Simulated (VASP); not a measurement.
# AlPd (P2_13) in VASP: a series of runs

The runs below take AlPd through single point, with r2SCAN.

Everything below comes from runs of VASP 6.6.1. Logs are shortened: lines on timing, memory, paths and dates and some standing lists are left out, and cuts for length are marked.

## 1. The cell of the first run

Symmetry: P2_13, No. 198, cubic system. Conventional cell: a = 4.866 Å, b = 4.866 Å, c = 4.866 Å, α = 90.00°, β = 90.00°, γ = 90.00°. Within 3.4 Å of Al (site symmetry 3) lie 7 Pd at 2.56 to 2.65 Å and 6 Al at 3.01 Å. Pd (site symmetry 3) has 7 Al at 2.56 to 2.65 Å and 6 Pd at 3.00 Å within 3.4 Å.

## 2. Single point, r2SCAN

POSCAR reads:

```
AlPd
1.0
    4.8657922000      0.0000000000      0.0000000000
    0.0000000000      4.8657922000      0.0000000000
    0.0000000000      0.0000000000      4.8657922000
Al Pd
4 4
Direct
    0.8444530800      0.8444530800      0.8444530800
    0.6555469200      0.1555469200      0.3444530800
    0.3444530800      0.6555469200      0.1555469200
    0.1555469200      0.3444530800      0.6555469200
    0.1482295200      0.1482295200      0.1482295200
    0.3517704800      0.8517704800      0.6482295200
    0.6482295200      0.3517704800      0.8517704800
    0.8517704800      0.6482295200      0.3517704800
```

INCAR.step1 reads:

```
SYSTEM = AlPd
ALGO = Normal ; EDIFF = 1E-4
ENCUT = 520 ; GGA = PE
ISMEAR = 0 ; LASPH = .TRUE.
LCHARG = .FALSE. ; LREAL = .FALSE.
LWAVE = .TRUE. ; NBANDS = 36
NELM = 100 ; PREC = Accurate
SIGMA = 0.1
```

INCAR.step2 reads:

```
SYSTEM = AlPd
ALGO = Normal ; EDIFF = 1E-6
ENCUT = 520 ; ISIF = 2
ISMEAR = 0 ; ISTART = 1
LASPH = .TRUE. ; LCHARG = .FALSE.
LMIXTAU = .TRUE. ; LREAL = .FALSE.
LWAVE = .FALSE. ; METAGGA = R2SCAN
NBANDS = 36 ; NELM = 100
PREC = Accurate ; SIGMA = 0.1
```

KPOINTS reads:

```
k-points
0
G
  4 4 4
  0 0 0
```

Potentials or basis: VASP PAW PBE potentials, release 64 (Al, Pd).

The run is started by

```bash
> cat potpaw_PBE.64/Al/POTCAR potpaw_PBE.64/Pd/POTCAR > POTCAR
> cp INCAR.step1 INCAR
> mpirun -np 1 vasp_std > vasp.out
> cp INCAR.step2 INCAR
> mpirun -np 1 vasp_std > vasp.out
```

OUTCAR:

```text
SYSTEM = AlPd
   EDIFF = 1E-6
   ENCUT = 520
   ISIF = 2
   ISMEAR = 0
   ISTART = 1
   LASPH = .TRUE.
   LREAL = .FALSE.
   METAGGA = R2SCAN
   NELM = 100
   PREC = Accurate

 ion  position               nearest neighbor table
   1  0.844  0.844  0.844-   5 2.56   6 2.58   7 2.58   8 2.58   7 2.65   8 2.65   6 2.65   3 3.01
                             4 3.01   2 3.01   2 3.01   4 3.01   3 3.01
   2  0.656  0.156  0.344-   6 2.56   5 2.58   7 2.58   8 2.58   7 2.65   8 2.65   5 2.65   1 3.01
                             1 3.01   3 3.01   3 3.01   4 3.01   4 3.01
   3  0.344  0.656  0.156-   7 2.56   6 2.58   5 2.58   8 2.58   8 2.65   6 2.65   5 2.65   1 3.01
                             4 3.01   2 3.01   2 3.01   4 3.01   1 3.01
   4  0.156  0.344  0.656-   8 2.56   6 2.58   7 2.58   5 2.58   6 2.65   5 2.65   7 2.65   1 3.01
                             3 3.01   2 3.01   1 3.01   2 3.01   3 3.01
   5  0.148  0.148  0.148-   1 2.56   2 2.58   3 2.58   4 2.58   3 2.65   4 2.65   2 2.65   6 3.00
                             7 3.00   8 3.00   6 3.00   8 3.00   7 3.00
   6  0.352  0.852  0.648-   2 2.56   1 2.58   3 2.58   4 2.58   3 2.65   4 2.65   1 2.65   8 3.00
                             5 3.00   5 3.00   7 3.00   7 3.00   8 3.00
   7  0.648  0.352  0.852-   3 2.56   2 2.58   1 2.58   4 2.58   4 2.65   2 2.65   1 2.65   8 3.00
                             5 3.00   8 3.00   6 3.00   6 3.00   5 3.00
   8  0.852  0.648  0.352-   4 2.56   2 2.58   3 2.58   1 2.58   2 2.65   1 2.65   3 2.65   7 3.00
                             5 3.00   7 3.00   5 3.00   6 3.00   6 3.00

  LATTYP: Found a simple cubic cell.
 ALAT       =     4.8657922000

  Lattice vectors:

 A1 = (   4.8657922000,   0.0000000000,   0.0000000000)
 A2 = (   0.0000000000,   4.8657922000,   0.0000000000)
 A3 = (   0.0000000000,   0.0000000000,   4.8657922000)

Analysis of symmetry for initial positions (statically):
=====================================================================
 Subroutine PRICEL returns:
 Original cell was already a primitive cell.

 Routine SETGRP: Setting up the symmetry group for a
 simple cubic supercell.

 Subroutine GETGRP returns: Found 12 space group operations
 (whereof  3 operations were pure point group operations)
 out of a pool of 48 trial point group operations.

The static configuration has the point symmetry C_3 .
 The point group associated with its full space group is T   .

Analysis of symmetry for dynamics (positions and initial velocities):
=====================================================================
 Subroutine PRICEL returns:
 Original cell was already a primitive cell.

 Routine SETGRP: Setting up the symmetry group for a
 simple cubic supercell.

 Subroutine GETGRP returns: Found 12 space group operations
 (whereof  3 operations were pure point group operations)
 out of a pool of 48 trial point group operations.

The dynamic configuration has the point symmetry C_3 .
 The point group associated with its full space group is T   .

 Subroutine INISYM returns: Found 12 space group operations
 (whereof  3 operations are pure point group operations),
 and found     1 'primitive' translations

----------------------------------------------------------------------------------------

                                     Primitive cell

  volume of cell :     115.2022

  direct lattice vectors                    reciprocal lattice vectors
     4.865792200  0.000000000  0.000000000     0.205516380  0.000000000  0.000000000
     0.000000000  4.865792200  0.000000000     0.000000000  0.205516380  0.000000000
     0.000000000  0.000000000  4.865792200     0.000000000  0.000000000  0.205516380

  length of vectors
     4.865792200  4.865792200  4.865792200     0.205516380  0.205516380  0.205516380

  position of ions in fractional coordinates (direct lattice)
     0.844453080  0.844453080  0.844453080
     0.655546920  0.155546920  0.344453080
     0.344453080  0.655546920  0.155546920
     0.155546920  0.344453080  0.655546920
     0.148229520  0.148229520  0.148229520
     0.351770480  0.851770480  0.648229520
     0.648229520  0.351770480  0.851770480
     0.851770480  0.648229520  0.351770480

  ion indices of the primitive-cell ions
   primitive index   ion index
                 1           1
                 2           2
                 3           3
                 4           4
                 5           5
                 6           6
                 7           7
                 8           8

----------------------------------------------------------------------------------------

 KPOINTS: k-points

Automatic generation of k-mesh.
 Grid dimensions read from file:
 generate k-points for:    4    4    4

 Generating k-lattice:

  Cartesian coordinates                     Fractional coordinates (reciprocal lattice)
     0.051379095  0.000000000  0.000000000     0.250000000  0.000000000  0.000000000
     0.000000000  0.051379095  0.000000000     0.000000000  0.250000000  0.000000000
     0.000000000  0.000000000  0.051379095     0.000000000  0.000000000  0.250000000

  Length of vectors
     0.051379095  0.051379095  0.051379095

  Shift w.r.t. Gamma in fractional coordinates (k-lattice)
     0.000000000  0.000000000  0.000000000

 Subroutine IBZKPT returns following result:
 ===========================================

 Found     11 irreducible k-points:

 Following reciprocal coordinates:
            Coordinates               Weight
  0.000000  0.000000  0.000000      1.000000
  0.250000  0.000000  0.000000      6.000000
  0.500000  0.000000  0.000000      3.000000
  0.250000  0.250000  0.000000     12.000000
  0.500000  0.250000  0.000000      6.000000
 -0.250000  0.500000  0.000000      6.000000
  0.500000  0.500000  0.000000      3.000000
  0.250000  0.250000  0.250000      8.000000
  0.500000  0.250000  0.250000     12.000000
  0.500000  0.500000  0.250000      6.000000
  0.500000  0.500000  0.500000      1.000000
   k-points           NKPTS =     11   k-points in BZ     NKDIM =     11   number of bands    NBANDS=     36
   number of dos      NEDOS =    301   number of ions     NIONS =      8
   total plane-waves  NPLWV =  46656
   dimension x,y,z NGX =    36 NGY =   36 NGZ =   36
   dimension x,y,z NGXF=    72 NGYF=   72 NGZF=   72
   ions per type =               4   4
   NGX,Y,Z   is equivalent  to a cutoff of  12.30, 12.30, 12.30 a.u.
   NGXF,Y,Z  is equivalent  to a cutoff of  24.60, 24.60, 24.60 a.u.
 SYSTEM =  AlPd
   PREC   = accura    normal or accurate (medium, high low for compatibility)
   ISTART =      1    job   : 0-new  1-cont  2-samecut
   ICHARG =      0    charge: 1-file 2-atom 10-const
   ISPIN  =      1    spin polarized calculation?
   LNONCOLLINEAR =      F non collinear calculations
   LSORBIT =      F    spin-orbit coupling
   LASPH  =      T    aspherical Exc in radial PAW
   ENCUT  =  520.0 eV  38.22 Ry    6.18 a.u.   9.05  9.05  9.05*2*pi/ulx,y,z
   NELM   =    100;   NELMIN=  2; NELMDL=  0     # of ELM steps
   EDIFF  = 0.1E-05   stopping-criterion for ELM
   LREAL  =      F    real-space projection
   EDIFFG = 0.1E-04   stopping-criterion for IOM
   NSW    =      0    number of steps for IOM
   IBRION =     -1    ionic relax: 0-MD 1-quasi-New 2-CG
   NFREE  =      0    steps in history (QN), initial steepest desc. (CG)
   ISIF   =      2    stress and relaxation
   ISYM   =      2    0-nonsym 1-usesym 2-fastsym
   POTIM  = 0.5000    time-step for ionic-motion
   TEBEG  =    0.0;   TEEND  =   0.0 temperature during run
   PSTRESS=    0.0 pullay stress
   NELECT =      52.0000    total number of electrons
   NUPDOWN=      -1.0000    fix difference up-down
   EMIN   =  10.00;   EMAX   =-10.00  energy-range for DOS
   EFERMI =   0.00;   METHOD = LEGACY
   ISMEAR =     0;   SIGMA  =   0.10  broadening in eV -4-tet -1-fermi 0-gaus
   EFERMI_NEDOS =   21; number of points for ismear=-14 and -15
   IALGO  =     38    algorithm
   IMIX   =      4    mixing-type and parameters
     AMIX     =   0.40;   BMIX     =  1.00
     AMIX_MAG =   1.60;   BMIX_MAG =  1.00
  volume/ion in A,a.u.               =      14.40        97.18
  Fermi-wavevector in a.u.,A,eV,Ry     =   1.255806  2.373128 21.457034  1.577048
  Thomas-Fermi vector in A             =   2.389544
   LORBIT       =      0    0 simple, 1 ext, 2 COOP (PROOUT), +10 PAW based schemes
   METAGGA = R2SCAN    functional components
   LHFCALC =     F    Hartree Fock is set to
   AEXX    =    0.0000 exact exchange contribution
   IVDW    =     0    specifies the selected vdW correction
   LEPSILON=     F    determine dielectric tensor
   LRPA    =     F    only Hartree local field effects (RPA)
 non-spin polarized calculation
 Gauss-broadening in eV      SIGMA  =   0.10
  energy-cutoff  :      520.00
  volume of cell :      115.20
 maximum number of plane-waves:      3136
   NGX = 19   NGY = 19   NGZ = 19

 number of electron      52.0000009 magnetization

 Free energy of the ion-electron system (eV)
  ---------------------------------------------------
  ext. energy  EPLUGINS =         0.00000000
  ---------------------------------------------------
  free energy    TOTEN  =      -126.29909593 eV

  energy without entropy =     -126.29039282  energy(sigma->0) =     -126.29474438

 E-fermi :   9.7983     XC(G=0): -12.9825

 val. band max:        9.6021396137   @ k =  -0.2500   0.5000   0.0000
 cond. band min:       9.8453635149   @ k =   0.5000   0.5000   0.2500
 fundamental gap:      0.2432239013
 Fermi energy:         9.7982873557

 k-point     1 :       0.0000    0.0000    0.0000
  band No.  band energies     occupation
      1      -0.7359      2.00000
      2       3.3139      2.00000
      3       3.3139      2.00000
      4       3.3139      2.00000
      5       4.7990      2.00000
      6       4.7990      2.00000
[... 28 lines left out ...]
     35      14.9156      0.00000
     36      15.6200      0.00000
[... 359 lines left out ...]
      6       4.4843      2.00000
[... 28 lines left out ...]
     35      17.3643      0.00000
     36      17.3643      0.00000

------------------------ aborting loop because EDIFF is reached ----------------------------------------

  FORCE on cell =-STRESS in cart. coord.  units (eV):
  Direction    XX          YY          ZZ          XY          YZ          ZX
  --------------------------------------------------------------------------------------
  -------------------------------------------------------------------------------------
  Total       -0.1544462     -0.1544462     -0.1544462      0.0000000     -0.0000000      0.0000000
  in kB       -2.1479642     -2.1479642     -2.1479642      0.0000000     -0.0000000      0.0000000
  external PRESSURE =      -2.1479642 kB  Pullay stress =       0.0000000 kB

 VOLUME and BASIS-vectors are now :
 -----------------------------------------------------------------------------
  energy-cutoff  :      520.00
  volume of cell :      115.20
      direct lattice vectors                 reciprocal lattice vectors
     4.865792200  0.000000000  0.000000000     0.205516380  0.000000000  0.000000000
     0.000000000  4.865792200  0.000000000     0.000000000  0.205516380  0.000000000
     0.000000000  0.000000000  4.865792200     0.000000000  0.000000000  0.205516380

 POSITION                                       TOTAL-FORCE (eV/Angst)
 -----------------------------------------------------------------------------------
      4.10893      4.10893      4.10893         0.010972      0.010972      0.010972
      3.18976      0.75686      1.67604        -0.010972     -0.010972      0.010972
      1.67604      3.18976      0.75686         0.010972     -0.010972     -0.010972
      0.75686      1.67604      3.18976        -0.010972      0.010972     -0.010972
      0.72125      0.72125      0.72125        -0.029149     -0.029149     -0.029149
      1.71164      4.14454      3.15415         0.029149      0.029149     -0.029149
      3.15415      1.71164      4.14454        -0.029149      0.029149      0.029149
      4.14454      3.15415      1.71164         0.029149     -0.029149      0.029149
 -----------------------------------------------------------------------------------
    total drift:                               -0.000000     -0.000000      0.000000

  FREE ENERGIE OF THE ION-ELECTRON SYSTEM (eV)
  ---------------------------------------------------
  free  energy   TOTEN  =      -126.2990959293 eV

  energy  without entropy=     -126.2903928240  energy(sigma->0) =     -126.29474438
```

Wall time 2.2 min (1 thread of Intel Xeon Platinum 8259CL at 2.50GHz (Skylake/Cascade Lake), shared host); peak memory 0.23 GiB.

What came out:

```
Free energy            : -126.2991 eV
Pressure               : -0.2 GPa
Largest force          : 0.050 eV/Å
Band gap on the k mesh : zero (bands 26 and 27 overlap by 1.49 eV)
```

Forces on the atoms (eV/Å):
```
Al   0.011  0.011  0.011
Al  -0.011 -0.011  0.011
Al   0.011 -0.011 -0.011
Al  -0.011  0.011 -0.011
Pd  -0.029 -0.029 -0.029
Pd   0.029  0.029 -0.029
Pd  -0.029  0.029  0.029
Pd   0.029 -0.029  0.029
```

Caveat: the PAW data sets were made with another functional, which shifts forces and pressure a little.

## 3. Single point, r2SCAN

POSCAR reads:

```
AlPd
1.0
    4.8637801228      0.0000000000      0.0000000000
    0.0000000000      4.8637801228      0.0000000000
    0.0000000000      0.0000000000      4.8637801228
Al Pd
4 4
Direct
    0.8445577236      0.8445577236      0.8445577236
    0.6554422764      0.1554422764      0.3445577236
    0.3445577236      0.6554422764      0.1554422764
    0.1554422764      0.3445577236      0.6554422764
    0.1480297266      0.1480297266      0.1480297266
    0.3519702734      0.8519702734      0.6480297266
    0.6480297266      0.3519702734      0.8519702734
    0.8519702734      0.6480297266      0.3519702734
```

INCAR.step1 reads:

```
PREC = Accurate
ENCUT = 520
ISMEAR = 0
SIGMA = 0.1
LREAL = F
LASPH = T
NELM = 100
NBANDS = 36
GGA = PE
ALGO = Normal
EDIFF = 1E-4
LWAVE = T
LCHARG = F
```

INCAR.step2 reads:

```
PREC = Accurate
ENCUT = 520
EDIFF = 1E-6
ISMEAR = 0
SIGMA = 0.1
LREAL = F
LASPH = T
NELM = 100
ALGO = Normal
ISIF = 2
LWAVE = F
LCHARG = F
METAGGA = R2SCAN
LMIXTAU = T
NBANDS = 36
ISTART = 1
```

KPOINTS reads:

```
Automatic mesh
0
Gamma
  8 8 8
```

Potentials or basis: VASP PAW PBE potentials, release 64 (Al, Pd).

The run is started by

```bash
> cat potpaw_PBE.64/Al/POTCAR potpaw_PBE.64/Pd/POTCAR > POTCAR
> cp INCAR.step1 INCAR
> mpirun -np 1 vasp_std > vasp.out
> cp INCAR.step2 INCAR
> mpirun -np 1 vasp_std > vasp.out
```

Wall time 6.7 min (1 thread of Intel Xeon Platinum 8259CL at 2.50GHz (Skylake/Cascade Lake), shared host); peak memory 0.31 GiB.

The run converged. Its results:

```
Free energy            : -126.2502 eV
Pressure               : 0.1 GPa
Largest force          : 0.006 eV/Å
Band gap on the k mesh : zero (bands 26 and 27 overlap by 1.48 eV)
```

Forces in eV/Å, atoms in the order of the input:
```
Al   0.004  0.004  0.004
Al  -0.004 -0.004  0.004
Al   0.004 -0.004 -0.004
Al  -0.004  0.004 -0.004
Pd  -0.003 -0.003 -0.003
Pd   0.003  0.003 -0.003
Pd  -0.003  0.003  0.003
Pd   0.003 -0.003  0.003
```

Levels at points of the mesh, in eV from the Fermi level:
```tsv
k point	band 23	band 24	band 25	band 26	band 27	band 28	band 29	band 30
(0.00, 0.00, 0.00)	-1.64	-1.64	-0.42	-0.42	-0.42	4.27	4.27	4.29
(0.50, 0.00, 0.00)	-1.63	-1.63	-0.56	-0.56	1.33	1.33	2.32	2.32
(0.50, 0.50, 0.00)	-2.47	-2.47	0.41	0.41	1.00	1.00	3.19	3.19
(0.50, 0.50, 0.50)	-2.67	-2.67	-1.07	-1.07	-1.07	-1.07	7.26	7.26
```

Caveat: the PAW data sets were made with another functional, which shifts forces and pressure a little.
